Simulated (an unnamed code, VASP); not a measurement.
**NbH (Cmme): VASP beside the unnamed code**

Wanted: the spread between two codes on one cell, functional and k mesh. The cell is taken from a series of runs on this material, whose earlier steps may have relaxed, scaled, displaced or heated it; both programs get it as it stands.

Calculated with the unnamed code; plane waves, with VASP 6.6.1 beside it; PBE.

## Step 1: Starting point

Symmetry: Cmme, No. 67, orthorhombic system. Conventional cell: a = 3.691 Å, b = 4.786 Å, c = 4.804 Å, α = 90.00°, β = 90.00°, γ = 90.00°. Nearest to Nb lie 4 H at 1.99 Å. H has 2 H at 1.85 Å and 4 Nb at 1.99 Å nearest. Farther neighbours are not listed.

As a file:

```
Nb H
1.0
     1.84537   -2.39320    0.00000
     1.84537    2.39320    0.00000
     0.00000    0.00000    4.80423
Nb H
2 2
Cartesian
  1.8454 -1.1966 1.2916
  1.8454 1.1966 3.5127
  0.9227 0.0000 0.0000
  2.7680 0.0000 0.0000
```

## Step 2: VASP: relaxation of cell and atoms, PBE

The relaxed volume is the usual yardstick between codes: in a stiff, nearly cubic crystal its relative difference is about their pressure difference at one cell divided by the bulk modulus.

Lines of VASP's logs that name or quote its potential files are left out.

File INCAR:

```
SYSTEM = NbH
PREC = Accurate
ENCUT = 600
EDIFF = 1E-7
ISMEAR = -1
SIGMA = 0.05
LREAL = .FALSE.
LASPH = .TRUE.
NELM = 80
ALGO = Normal
ISIF = 3
LWAVE = .FALSE.
LCHARG = .FALSE.
GGA = PE
IBRION = 2
NSW = 80
EDIFFG = -0.01
```

File POSCAR:

```
NbH
1.0
    1.8453666000     -2.3932005000      0.0000000000
    1.8453666000      2.3932005000      0.0000000000
    0.0000000000      0.0000000000      4.8042292000
Nb H
2 2
Direct
    0.7500000000      0.2500000000      0.2688388800
    0.2500000000      0.7500000000      0.7311611200
    0.2500000000      0.2500000000      0.0000000000
    0.7500000000      0.7500000000      0.0000000000
```

File KPOINTS:

```
regular mesh
0
G
  13 13 8
  0 0 0
```

Potentials, in the order of the species: Nb_sv and H (PBE family, release 64).

Launch:

```
$ mpirun -np 1 vasp_std > vasp.out
```

Numbers of over 12 decimals in the logs are rounded to 6 here.

Log:

```text
[banner, memory and clock lines left out]
POSCAR found type information on POSCAR NbH
 POSCAR found :  2 types and       4 ions
 LDA part: xc-table for (Slater+PW92), standard interpolation
 POSCAR, INCAR and KPOINTS ok, starting setup
 FFT: planning ... GRIDC
 FFT: planning ... GRID_SOFT
 FFT: planning ... GRID
 WAVECAR not read
 entering main loop
N       E                     dE             d eps       ncg     rms          rms(c)
DAV:   1     0.343281103806E+03    0.34328E+03   -0.17292E+04  8820   0.179E+03
DAV:   2    -0.179117604234E+01   -0.34507E+03   -0.33962E+03 10106   0.662E+02
DAV:   3    -0.286062559479E+02   -0.26815E+02   -0.25985E+02 17070   0.135E+02
DAV:   4    -0.298063206146E+02   -0.12001E+01   -0.11901E+01 12166   0.255E+01
DAV:   5    -0.298766931799E+02   -0.70373E-01   -0.70098E-01 16218   0.589E+00    0.113E+01
DAV:   6    -0.280654432158E+02    0.18112E+01   -0.43650E+00 11934   0.187E+01    0.367E+00
DAV:   7    -0.278690007534E+02    0.19644E+00   -0.13682E+00 16312   0.931E+00    0.158E+00
DAV:   8    -0.278755407311E+02   -0.65400E-02   -0.77516E-02 12498   0.220E+00    0.747E-01
DAV:   9    -0.278777287653E+02   -0.21880E-02   -0.16827E-02 13362   0.153E+00    0.964E-02
DAV:  10    -0.278776179912E+02    0.11077E-03   -0.12291E-03 14160   0.240E-01    0.586E-02
DAV:  11    -0.278776373034E+02   -0.19312E-04   -0.20189E-04 11824   0.117E-01    0.183E-02
DAV:  12    -0.278776270099E+02    0.10293E-04   -0.36271E-05 12462   0.625E-02    0.706E-03
DAV:  13    -0.278776266926E+02    0.31733E-06   -0.18663E-06 15472   0.142E-02    0.172E-03
DAV:  14    -0.278776266675E+02    0.25068E-07   -0.90819E-08  8830   0.270E-03
   1 F= -.27877627E+02 E0= -.27873713E+02  d E =-.278776E+02
[...]
2 F= -.27879701E+02 E0= -.27875946E+02  d E =-.207457E-02
[...]
3 F= -.27880810E+02 E0= -.27876999E+02  d E =-.318376E-02
[...]
4 F= -.27881438E+02 E0= -.27877639E+02  d E =-.627535E-03
[...]
5 F= -.27881801E+02 E0= -.27877971E+02  d E =-.990258E-03
       N       E                     dE             d eps       ncg     rms          rms(c)
DAV:   1    -0.278817344617E+02    0.66208E-04   -0.20946E-02  9160   0.170E+00    0.515E-02
DAV:   2    -0.278818430140E+02   -0.10855E-03   -0.16642E-03 10104   0.453E-01    0.277E-02
DAV:   3    -0.278818303813E+02    0.12633E-04   -0.88838E-05 13528   0.104E-01    0.122E-02
DAV:   4    -0.278818286827E+02    0.16986E-05   -0.17864E-05 14114   0.413E-02    0.313E-03
DAV:   5    -0.278818288194E+02   -0.13666E-06   -0.26919E-06 12130   0.174E-02    0.167E-03
DAV:   6    -0.278818290003E+02   -0.18090E-06   -0.15533E-07  8178   0.428E-03    0.848E-04
DAV:   7    -0.278818291150E+02   -0.11477E-06   -0.56898E-08  5998   0.377E-03    0.195E-04
DAV:   8    -0.278818291212E+02   -0.61450E-08   -0.20850E-08  5542   0.194E-03
   6 F= -.27881829E+02 E0= -.27877989E+02  d E =-.284352E-04
[... lines that VASP prints between these steps are left out, but for these:]
 reached required accuracy - stopping structural energy minimisation
```

OUTCAR, selected parts (step 2):

```text
 ion  position               nearest neighbor table
   1  0.750  0.250  0.269-   2 2.89   2 2.89
   2  0.250  0.750  0.731-   1 2.89   1 2.89
   3  0.250  0.250  0.000-
   4  0.750  0.750  0.000-

----------------------------------------------------------------------------------------

  volume of cell :      42.4341

  direct lattice vectors                    reciprocal lattice vectors
     1.845366600 -2.393200500  0.000000000     0.270948873 -0.208925245  0.000000000
     1.845366600  2.393200500  0.000000000     0.270948873  0.208925245  0.000000000
     0.000000000  0.000000000  4.804229200     0.000000000  0.000000000  0.208149936

 Following reciprocal coordinates:
            Coordinates               Weight
  0.000000  0.000000  0.000000      1.000000
  0.076923  0.000000  0.000000      4.000000
  0.153846  0.000000  0.000000      4.000000
  0.230769  0.000000  0.000000      4.000000
  0.307692  0.000000  0.000000      4.000000
  0.384615 -0.000000  0.000000      4.000000
  0.461538  0.000000  0.000000      4.000000
  0.076923  0.076923  0.000000      2.000000
  0.153846  0.076923  0.000000      4.000000
  0.230769  0.076923  0.000000      4.000000
  0.307692  0.076923  0.000000      4.000000
  0.384615  0.076923  0.000000      4.000000
  0.461538  0.076923  0.000000      4.000000
 -0.461538  0.076923  0.000000      4.000000
 -0.384615  0.076923  0.000000      4.000000
 -0.307692  0.076923  0.000000      4.000000
 -0.230769  0.076923  0.000000      4.000000
 -0.153846  0.076923  0.000000      4.000000
 -0.076923  0.076923  0.000000      2.000000
  0.153846  0.153846  0.000000      2.000000
[...]
band No.  band energies     occupation
      1     -44.5497      2.00000
      2     -44.5071      2.00000
      3     -20.9796      2.00000
      4     -20.9545      2.00000
      5     -20.7460      2.00000
      6     -20.5164      2.00000
      7     -20.3396      2.00000
      8     -20.3142      2.00000
      9       3.0412      2.00000
     10       4.2374      2.00000
     11       7.9904      2.00000
     12       8.1270      2.00000
     13       8.9144      2.00000
     14       9.1757      2.00000
     15      11.8519      0.00000
     16      12.1162      0.00000
     17      12.5989      0.00000
     18      12.7274      0.00000

 k-point    15 :      -0.3846    0.0769    0.0000
  band No.  band energies     occupation
      1     -44.5750      2.00000
      2     -44.4968      2.00000
      3     -20.9327      2.00000
      4     -20.9191      2.00000
      5     -20.8008      2.00000
      6     -20.4271      2.00000
      7     -20.3501      2.00000
      8     -20.2908      2.00000
      9       2.4858      2.00000
     10       4.8444      2.00000
     11       7.9747      2.00000
     12       8.0956      2.00000
     13       8.8474      2.00000
     14       8.9727      2.00000
     15      11.6229      0.00000
     16      12.4618      0.00000
     17      12.5218      0.00000
     18      12.8806      0.00000

 k-point    16 :      -0.3077    0.0769    0.0000
  band No.  band energies     occupation
      1     -44.6031      2.00000
      2     -44.4940      2.00000
      3     -20.9894      2.00000
      4     -20.8382      2.00000
      5     -20.6935      2.00000
      6     -20.3797      2.00000
      7     -20.3340      2.00000
      8     -20.2714      2.00000
      9       1.9423      2.00000
     10       5.4064      2.00000
     11       7.7450      2.00000
     12       8.0070      2.00000
     13       8.8418      2.00000
     14       9.2538      2.00000
     15      11.4631      0.00000
     16      12.2076      0.00000
     17      12.2642      0.00000
     18      12.7690      0.00000

 k-point    17 :      -0.2308    0.0769    0.0000
  band No.  band energies     occupation
      1     -44.6302      2.00000
      2     -44.4968      2.00000
      3     -21.0732      2.00000
      4     -20.7260      2.00000
      5     -20.5348      2.00000
      6     -20.3721      2.00000
      7     -20.2888      2.00000
      8     -20.2573      2.00000
      9       1.4436      2.00000
     10       5.8216      2.00000
     11       7.2688      2.00000
     12       8.1700      2.00000
     13       8.9970      2.00000
     14       9.6437      2.00000
     15      11.3504      0.00000
     16      11.4514      0.00000
     17      12.0484      0.00000
     18      12.5261      0.00000

 [... further k-points ...]

------------------------ aborting loop because EDIFF is reached ----------------------------------------

  FORCE on cell =-STRESS in cart. coord.  units (eV):
  Direction    XX          YY          ZZ          XY          YZ          ZX
  --------------------------------------------------------------------------------------
  augment    39.69271    39.69433    39.62134    -0.00000    -0.00000    -0.00000
  -------------------------------------------------------------------------------------
  Total        0.0034326     -0.0126892     -0.0017192      0.0000000      0.0000000      0.0000000
  in kB        0.1311501     -0.4848248     -0.0656857      0.0000000      0.0000000      0.0000000
  external PRESSURE =      -0.1397868 kB  Pullay stress =       0.0000000 kB

 VOLUME and BASIS-vectors are now :
 -----------------------------------------------------------------------------
  energy-cutoff  :      600.00
  volume of cell :       41.93
      direct lattice vectors                 reciprocal lattice vectors
     1.824123592 -2.396119404  0.000000000     0.274104234 -0.208670736  0.000000000
     1.824123592  2.396119404 -0.000000000     0.274104234  0.208670736 -0.000000000
     0.000000000  0.000000000  4.796992277     0.000000000  0.000000000  0.208463959

 POSITION                                       TOTAL-FORCE (eV/Angst)
 -----------------------------------------------------------------------------------
      1.82412     -1.19806      1.28543        -0.000000     -0.000000     -0.008367
      1.82412      1.19806      3.51156         0.000000      0.000000      0.008367
      0.91206      0.00000      0.00000        -0.000000     -0.000000      0.000000
      2.73619      0.00000      0.00000        -0.000000     -0.000000     -0.000000
 -----------------------------------------------------------------------------------
    total drift:                                0.000000      0.000000     -0.000000

  FREE ENERGIE OF THE ION-ELECTRON SYSTEM (eV)
  ---------------------------------------------------
  free  energy   TOTEN  =       -27.8818291212 eV

  energy  without entropy=      -27.8741485885  energy(sigma->0) =      -27.87798885

 reached required accuracy - stopping structural energy minimisation

[... 7 further parts left out ...]
```

## Step 3: unnamed code: relaxation of cell and atoms, PBE

The unnamed code runs on its default PAW (the set named soft_2) files.

The same cell, functional, mesh and smearing now go to the unnamed code.

File input.yaml:

```yaml
crystal:
  lattice:
    - [1.8453666, -2.3932005, 0.0]
    - [1.8453666, 2.3932005, 0.0]
    - [0.0, 0.0, 4.8042292]
  atoms:
    - { symbol: Nb, position: [0.75, 0.25, 0.26883888] }
    - { symbol: Nb, position: [0.25, 0.75, 0.73116112] }
    - { symbol: H, position: [0.25, 0.25, 0.0] }
    - { symbol: H, position: [0.75, 0.75, 0.0] }
basis:
  ecutwfc: 420
  xc_grid: 2
hamiltonian:
  xc: pbe
kpoints:
  mp_grid: { grid: [13, 13, 8] }
scf:
  occupations: { method: fermi_dirac, width: 0.05 }
  max_iter: 150
output:
  forces: true
  stress: true
relax:
  f_tol: 0.01
  max_steps: 60
  cell: {}
checkpoint:
  write: "../pbe.run"
  compress: false
  write_wavefunctions: false
  write_every: 100000
```

Launch:

```
$ dft run input.yaml --threads 1 --pin off --max-ram 2355MiB --backend cpu --events-out ev --progress --plain --runs-dir out
```

Log:

```text
Engine: dft, x86_64-unknown-linux-gnu
Pseudopotentials: kind: paw
Pseudopotential: Nb, paw, valence charge 13, recommended cutoff 420 eV (normal), Nb.paw
Pseudopotential: H, paw, valence charge 1, recommended cutoff 420 eV (normal), H.paw
Functional definition: PBE
  parameter kappa = 0.804
  parameter beta = 0.066725
  exchange = pbe_x(kappa = kappa, mu = beta*pi^2/3)
  correlation = pbe_c(beta = beta)
Crystal: 4 atoms, lattice volume = 42.434 Å³
Basis set: ecut = 420 eV, 801 PW (Γ), exchange–correlation on 48×48×72 points (8 copies of the dense FFT grid, shifted against one another)
Bands: 18, of which v1, the nominal top of the filled ones, is band 14 counted from 1 (13 counted from 0)
Symmetry: 8 space group operations
Space group: Cmme (ITA 67), of the structure as read, at distance tolerance 3.5e-5 Å
k-points: 245 of 1352
Non-local potential: Nb, projectors of the file, l = 0: 3, l = 1: 2, l = 2: 2, l = 3: 1
Non-local potential: H, projectors of the file, l = 0: 2, l = 1: 1
PAW form: soft (Blöchl's): semilocal exchange-correlation on the pseudo side does not see the compensation charge
PAW one-centre angular grid: Nb, 590 points (default); XC on 64 Gauss nodes
PAW one-centre angular grid: H, 110 points (default); XC on 64 Gauss nodes
Initial density: superposition of atomic densities (neutral atoms: chi_scale 0, normalization atom), corrected by the library's trained network
Initial wavefunctions: pseudopotential atomic-orbital guess
Functional: x = pbe(κ = 0.804, μ = 0.219515), c = pbe(β = 0.066725)
SCF iter   1: F=—  HF=-9136.984101 eV  |F-HF|=—  |Δ(HF+E_count)|=         —  Δρ=5.41e-3  dr2=1.57e-2  ethr=1.77e-3  ⟨swp⟩=5.4  Hψ=19190  notcnv=0
preconditioner: auto → Kerker (q_TF=auto, 2.546 Å⁻¹)  [metal: Δε(μ)=0.008 eV  Ē_g=5.240 eV  σ=0.050 eV  W_gap=0.04  n_scr=14 (ndim 8)  ℏωp=19.7 eV  f_vac=0.000  D(μ)=0.93/eV (n_scr^D=2)]
SCF iter   2: F=—  HF=-9136.982837 eV  |F-HF|=—  |Δ(HF+E_count)|=   1.26e-3  Δρ=3.14e-3  dr2=5.86e-3  ethr=5.62e-5  ⟨swp⟩=1.7  Hψ=6901  notcnv=0
SCF iter   3: F=—  HF=-9136.981835 eV  |F-HF|=—  |Δ(HF+E_count)|=   1.00e-3  Δρ=4.07e-4  dr2=1.12e-4  ethr=2.09e-5  ⟨swp⟩=2.0  Hψ=5808  notcnv=0
SCF iter   4: F=—  HF=-9136.981820 eV  |F-HF|=—  |Δ(HF+E_count)|=   1.50e-5  Δρ=1.21e-4  dr2=7.57e-6  ethr=3.98e-7  ⟨swp⟩=2.0  Hψ=5603  notcnv=0
SCF iter   5: F=—  HF=-9136.981817 eV  |F-HF|=—  |Δ(HF+E_count)|=   3.68e-6  Δρ=1.92e-5  dr2=1.13e-7  ethr=2.70e-8  ⟨swp⟩=2.0  Hψ=5523  notcnv=0
SCF iter   6: F=-9136.981817 eV  HF=-9136.981817 eV  |F-HF|=7.53e-10  |Δ(HF+E_count)|=   1.84e-8  Δρ=2.65e-6  dr2=2.86e-9  ethr=3.57e-10  ⟨swp⟩=4.0  Hψ=13781  notcnv=0
SCF 1 converged in 6 iterations: F = -9136.981817 eV  dr2 = 2.86e-9
  greatest PAW one-centre occupation: 0.998 electrons in one spin orbital (limit 2), on the Nb atom at site 1 (counted from 0), in its partial waves of l = 0
relax step   1: F+E_penalty+E_count = -9136.98181668 eV  Δ(F+E_penalty+E_count) = +0.000e0 eV  max|allowed force component| = 7.721e-2 eV/Å  Δτ_max = 0.0000 Å  P = -1.525 GPa  Ω = 42.434 Å³  (6 SCF iters, dr2 threshold 1.00e-7 eV, accepted)
[...]
relax step   2: F+E_penalty+E_count = -9136.97703767 eV  Δ(F+E_penalty+E_count) = +4.779e-3 eV  max|allowed force component| = 1.652e-2 eV/Å  Δτ_max = 0.0057 Å  P = +3.433 GPa  Ω = 41.207 Å³  energy of the carried Pulay correction = +9.879e-4 eV  (5 SCF iters, dr2 threshold 4.00e-7 eV, rejected (line search))
[...]
relax step   3: F+E_penalty+E_count = -9136.98539301 eV  Δ(F+E_penalty+E_count) = -3.576e-3 eV  max|allowed force component| = 9.495e-3 eV/Å  Δτ_max = 0.0051 Å  P = -0.184 GPa  Ω = 42.052 Å³  energy of the carried Pulay correction = +3.049e-4 eV  (7 SCF iters, accepted)
[...]
relax step   4: F+E_penalty+E_count = -9136.98547008 eV  Δ(F+E_penalty+E_count) = -7.707e-5 eV  max|allowed force component| = 2.246e-3 eV/Å  Δτ_max = 0.0008 Å  P = +0.061 GPa  Ω = 42.004 Å³  energy of the carried Pulay correction = +3.432e-4 eV  (3 SCF iters, dr2 threshold 1.50e-7 eV, accepted)
[...]
relax step   5: F+E_penalty+E_count = -9136.98546484 eV  Δ(F+E_penalty+E_count) = +5.239e-6 eV  max|allowed force component| = 9.396e-5 eV/Å  Δτ_max = 0.0002 Å  P = -0.001 GPa  Ω = 42.016 Å³  energy of the carried Pulay correction = +3.334e-4 eV  (3 SCF iters, dr2 threshold 1.79e-8 eV, accepted)
[...]
relax step   6: F+E_penalty+E_count = -9136.98516161 eV  Δ(F+E_penalty+E_count) = +3.032e-4 eV  max|allowed force component| = 1.352e-5 eV/Å  Δτ_max = 0.0000 Å  P = -0.003 GPa  Ω = 42.016 Å³  stress off target by 1.65e-2 GPa  SCF on the basis re-selected at this cell (its energy is not comparable with the rows above)  (4 SCF iters)
basis re-selected at this cell: Δ(F+E_penalty+E_count) = +3.032e-4 eV, ΔP = -0.002 GPa vs the last step (what re-selecting the basis moved, of the pressure what is left beyond the Pulay correction that the steps carried, after the strain that the cell walked since its last selection, with what the two solves' SCF thresholds leave and, on support functions, any second-order correction that the steps lacked; it is no m [...]
SCF converged after 4 iterations
Free energy (F): -9136.985162 eV
Harris-Foulkes:  -9136.985162 eV  (|F-HF|=0.00e0)
Internal energy: -9136.977457 eV  (E = F + TS)
E sigma→0 (E₀):  -9136.981309 eV
Entropy (-TS):   -0.007705 eV (-1.926 meV/atom)
Fermi energy:    16.208585 eV
--- Per-component energies (eV) ---
  E_band       = -180.728719
  E_kinetic    = 816.548813
  E_local      = -1501.212272  (includes V_loc(G=0)·N_el)
  E_nonlocal   = 240.516613
  E_hartree    = 464.668755
  E_xc         = -370.031276
  E_vxc        = -450.521026  (∫ρ·V_xc dr)
  E_paw        = -6147.154003  (= ΣΔE_a)
  E_vpaw       = -215.395768  (= ΣTr[D̂ρ^β])
  E_aug_tail   = -0.002582  (compensation charges beyond the density's cutoff)
  E_ewald      = -2640.311505
  E_smearing   = -0.007705  (= −TS)
  E_closure    = 0.000000  (closes the sum)
  Σ components = -9136.985162   (vs F -9136.985162, Δ=0.00e0)
--- Forces (eV/Å), atoms counted from 1 ---
  atom   1  Nb     0.00000000    -0.00000000     0.00001352
  atom   2  Nb    -0.00000000     0.00000000    -0.00001352
  atom   3  H      0.00000000    -0.00000000     0.00000000
  atom   4  H     -0.00000000     0.00000000    -0.00000000
  max |Σ_I F_I| component: 0.00e0 eV/Å
--- Stress (GPa, compression-positive) ---
       -0.016531       0.000000       0.000000
        0.000000       0.007155      -0.000000
        0.000000      -0.000000      -0.000284
  P = ⅓ Tr σ = -0.0032 GPa (-0.032 kbar)
--- Relaxed structure (5 steps of the walk, 4 accepted, 1 SCFs on fresh bases) ---
  F+E_penalty+E_count = -9136.98516161 eV   max|allowed force component| = 1.352e-5 eV/Å   (the final SCF, on the basis selected at the relaxed cell)
  cell:  # Å, volume = 42.0160 Å³
    - [1.825525, -2.397229, 0]
    - [1.825525, 2.397229, 0]
    - [0, 0, 4.800504]
  atoms:
    - { symbol: Nb, position: [0.75, 0.25, 0.267900] }
    - { symbol: Nb, position: [0.25, 0.75, 0.732100] }
    - { symbol: H, position: [0.25, 0.25, 0] }
    - { symbol: H, position: [0.75, 0.75, 0] }
```

The job ended after 21 s (1 thread of Intel Xeon Platinum 8488C (Sapphire Rapids), shared host; peak memory 0.51 GiB).

Reading the cycles: dr2 is the Hartree energy of the density residual (eV), the measure of convergence; HF is the Harris–Foulkes estimate of the energy, which meets the free energy F at convergence.

## Step 4: Comparison

Known differences besides the potentials themselves: the cutoff is 420 eV in the unnamed code and 600 eV in VASP; the unnamed code adds a Pulay correction to the stress that steers its cell, VASP none. Total energies have different zeros and are not compared.

Both answers:

| quantity | unnamed code | VASP | difference |
| --- | --- | --- | --- |
| volume (Å³) | 42.02 | 41.93 | +0.20 % |
| edge a after relaxation, in the typed setting (Å) | 3.013 | 3.011 | +0.06 % |
| edge c after relaxation, in the typed setting (Å) | 4.801 | 4.797 | +0.07 % |

## Step 5: Outcome

```yaml
difference_in_volume_relaxation_of_cell_and_atoms_pbe: 0.20 %
```

The difference in volume is 0.20 % (relaxation of cell and atoms, PBE), within the 1.2 % picked in this series as the mark of a large difference, as far as the stopping tolerances let one tell. How closely two codes agree says nothing of how well the functional describes the real material.

[Lines on the potential files, build, host, timing and source positions are cut from VASP's logs without a mark.]

[Logs are printed without paths, hosts, clocks, repeated set-up lines and the standing remarks that a program may print on its own settings, such as how far it seeks lower states.]

[Hosts, paths, dates, database ids (printed as entryN), source tags and the programs' standing remarks are cut or masked in the printed files.]

[VASP runs that did not converge can be left out without a line of their own.]
